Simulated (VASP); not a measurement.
# SnF4 (I4/mmm) in VASP: notebook, part 2 of 2

VASP 6.6.1.

## 5. Single point, r2SCAN (strain +0.040 along x and y, -0.080 along z)

File POSCAR:

```
SnF4
1.0
   -2.1060000000      2.1060000000      3.6478000000
    2.1060000000     -2.1060000000      3.6478000000
    2.1060000000      2.1060000000     -3.6478000000
Sn F
1 4
Direct
    0.0000000000      0.0000000000      0.0000000000
    0.2370000000      0.2370000000      0.0000000000
    0.7630000000      0.7630000000      0.0000000000
    0.5000000000      0.0000000000      0.5000000000
    0.0000000000      0.5000000000      0.5000000000
```

File INCAR.step1:

```
  PREC = Accurate
  ENCUT = 520
  ISMEAR = 0
  SIGMA = 0.05
  LREAL = False
  LASPH = True
  NELM = 60
  NBANDS = 29
  GGA = PE
  ALGO = Normal
  EDIFF = 1E-4
  LWAVE = True
  LCHARG = False
```

File INCAR.step2:

```
  PREC = Accurate
  ENCUT = 520
  EDIFF = 1E-7
  ISMEAR = 0
  SIGMA = 0.05
  LREAL = False
  LASPH = True
  NELM = 60
  ALGO = Normal
  ISIF = 2
  LWAVE = False
  LCHARG = True
  METAGGA = R2SCAN
  LMIXTAU = True
  LELF = True
  LVHAR = True
  NBANDS = 29
  ISTART = 1
```

File KPOINTS:

```
Automatic mesh
0
Gamma
  8 8 8
```

Potentials or basis: VASP PAW PBE potentials, release 64 (Sn_d, F).

The run is started by

```bash
> cat potpaw_PBE.64/Sn_d/POTCAR potpaw_PBE.64/F/POTCAR > POTCAR
> cp INCAR.step1 INCAR
> mpirun -np 1 vasp_std > vasp.out
> cp INCAR.step2 INCAR
> mpirun -np 1 vasp_std > vasp.out
```

OUTCAR:

```text
PREC = Accurate
   ENCUT = 520
   EDIFF = 1E-7
   ISMEAR = 0
   LREAL = False
   LASPH = True
   NELM = 60
   ISIF = 2
   METAGGA = R2SCAN
   ISTART = 1

 ion  position               nearest neighbor table
   1  0.000  0.000  0.000-   2 1.73   3 1.73   4 2.11   5 2.11   5 2.11   4 2.11
   2  0.237  0.237  0.000-   1 1.73
   3  0.763  0.763  0.000-   1 1.73
   4  0.500  0.000  0.500-   1 2.11   1 2.11
   5  0.000  0.500  0.500-   1 2.11   1 2.11

  LATTYP: Found a body centered tetragonal cell.
[... 970 lines left out ...]
  --------------------------------------------------------------------------------------
  -------------------------------------------------------------------------------------
  Total       -2.3043862     -2.3043862     22.3959853      0.0000000      0.0000000      0.0000000
  in kB      -57.0503236    -57.0503236    554.4635635      0.0000000      0.0000000      0.0000000
  external PRESSURE =     146.7876388 kB  Pullay stress =       0.0000000 kB

 VOLUME and BASIS-vectors are now :
 -----------------------------------------------------------------------------
  energy-cutoff  :      520.00
  volume of cell :       64.72
      direct lattice vectors                 reciprocal lattice vectors
    -2.106000000  2.106000000  3.647800000     0.000000000  0.237416904  0.137068918
     2.106000000 -2.106000000  3.647800000     0.237416904  0.000000000  0.137068918
     2.106000000  2.106000000 -3.647800000     0.237416904  0.237416904  0.000000000

 POSITION                                       TOTAL-FORCE (eV/Angst)
 -----------------------------------------------------------------------------------
      0.00000      0.00000      0.00000        -0.000000     -0.000000     -0.000000
      0.00000      0.00000      1.72906         0.000000      0.000000      6.234888
      0.00000      0.00000      5.56654         0.000000      0.000000     -6.234888
      0.00000      2.10600      0.00000        -0.000000     -0.000000     -0.000000
      2.10600      0.00000      0.00000        -0.000000     -0.000000     -0.000000
 -----------------------------------------------------------------------------------
    total drift:                                0.000000      0.000000     -0.000000

  FREE ENERGIE OF THE ION-ELECTRON SYSTEM (eV)
  ---------------------------------------------------
  free  energy   TOTEN  =       -49.0494480088 eV

  energy  without entropy=      -49.0494480088  energy(sigma->0) =      -49.04944801
```

OUTCAR.step1:

```text
PREC = Accurate
   ENCUT = 520
   ISMEAR = 0
   LREAL = False
   LASPH = True
[... 1000 lines left out ...]
      0.00000      0.00000      1.72906        -0.000000     -0.000000      6.394538
      0.00000      0.00000      5.56654        -0.000000     -0.000000     -6.394538
      0.00000      2.10600      0.00000         0.000000      0.000000     -0.000000
      2.10600      0.00000      0.00000         0.000000      0.000000     -0.000000
 -----------------------------------------------------------------------------------
    total drift:                                0.000000      0.000000     -0.000000

  FREE ENERGIE OF THE ION-ELECTRON SYSTEM (eV)
  ---------------------------------------------------
  free  energy   TOTEN  =       -21.6733380013 eV

  energy  without entropy=      -21.6733380013  energy(sigma->0) =      -21.67333800
```

OSZICAR.step1:

```text
N       E                     dE             d eps       ncg     rms          rms(c)
DAV:   1     0.502404039082E+03    0.50240E+03   -0.22476E+04  3813   0.198E+03
DAV:   2     0.335144606328E+02   -0.46889E+03   -0.44517E+03  3891   0.589E+02
DAV:   3    -0.228383074856E+02   -0.56353E+02   -0.55938E+02  3838   0.170E+02
DAV:   4    -0.246930804993E+02   -0.18548E+01   -0.18527E+01  4011   0.340E+01
DAV:   5    -0.247374022175E+02   -0.44322E-01   -0.44319E-01  4158   0.524E+00    0.126E+01
DAV:   6    -0.217425181281E+02    0.29949E+01   -0.80496E+00  5117   0.400E+01    0.582E+00
DAV:   7    -0.216992258333E+02    0.43292E-01   -0.52196E-01  4224   0.557E+00    0.262E+00
DAV:   8    -0.216727643511E+02    0.26461E-01   -0.66797E-02  4799   0.271E+00    0.574E-01
DAV:   9    -0.216727644062E+02   -0.55030E-07   -0.98530E-03  4830   0.161E+00    0.127E-01
DAV:  10    -0.216732840399E+02   -0.51963E-03   -0.30624E-03  3749   0.344E-01    0.738E-02
DAV:  11    -0.216733380013E+02   -0.53961E-04   -0.93736E-05  2886   0.869E-02
   1 F= -.21673338E+02 E0= -.21673338E+02  d E =-.135148E-13
```

It took 3.6 min on 1 thread of Intel Xeon 6975P-C (Granite Rapids), shared host; peak memory 0.27 GiB.

What came out:

* Free energy: -49.0494 eV
* Pressure: 14.7 GPa
* Largest force: 6.235 eV/Å
* Band gap on the k mesh: 5.54 eV (least direct gap 6.01 eV)

Forces in eV/Å, atoms in the order of the input:
```
Sn   0.000  0.000  0.000
F    0.000  0.000  6.235
F    0.000  0.000 -6.235
F    0.000  0.000  0.000
F    0.000  0.000  0.000
```

Levels at points of the mesh, in eV from the valence-band top:
```csv
k point,band 17,band 18,band 19,band 20,band 21,band 22,band 23,band 24,band 25,band 26
"(0.00, 0.00, 0.00)",-1.08,-0.91,-0.49,-0.49,-0.48,5.54,13.60,14.16,14.16,16.95
"(0.50, 0.00, 0.00)",-0.83,-0.72,-0.57,-0.51,-0.20,8.17,10.92,13.76,14.10,15.65
"(0.50, 0.50, 0.00)",-0.84,-0.36,-0.30,-0.27,0.00,9.84,10.35,10.89,13.53,15.73
"(0.50, 0.50, 0.50)",-0.64,-0.58,-0.58,-0.57,-0.57,7.02,12.40,14.60,14.60,14.60
```

Caveat: the cell differs from its parent crystal (strain +0.040 along x and y, -0.080 along z); the stress differs along the axes, from -6 to 55 GPa; the PAW data sets were made with another functional, which shifts forces and pressure a little; spin-orbit coupling is left out, which moves the levels of the heavy elements.

## 6. Overview

| cell | gap on the mesh (eV) | pressure (GPa) | largest force (eV/Å) |
| --- | --- | --- | --- |
| a = 4.956 Å, angles 133.8, 133.8, 67.4°, 5 atoms | 3.65 | 8.3 | 0.93 |
| a = 4.763 Å, angles 129.7, 129.7, 73.9°, 5 atoms | 5.22 | 12.7 | 3.07 |
| a = 5.089 Å, angles 135.1, 135.1, 65.4°, 5 atoms | 2.82 | 2.9 | 2.11 |
| a = 4.709 Å, angles 126.9, 126.9, 78.5°, 5 atoms | 5.54 | 14.7 | 6.23 |

Alike in all rows: task single point; level r2SCAN; potentials or basis VASP PAW PBE potentials, release 64 (Sn_d, F); no spin polarisation; k mesh 8 × 8 × 8; cutoff (eV) 520; smearing gaussian 0.05 eV.

Caveats: the PAW data sets were made with another functional, which shifts forces and pressure a little; spin-orbit coupling is left out, which moves the levels of the heavy elements; the stress differs along the axes, from -13 to 19 GPa (at least some runs); the stress differs along the axes, from 4 to 29 GPa (at least some runs); the stress differs along the axes, from -26 to 18 GPa (at least some runs); the stress differs along the axes, from -6 to 55 GPa (at least some runs).

Total energies depend on the potentials used, so only differences within one code and one set of settings carry meaning.
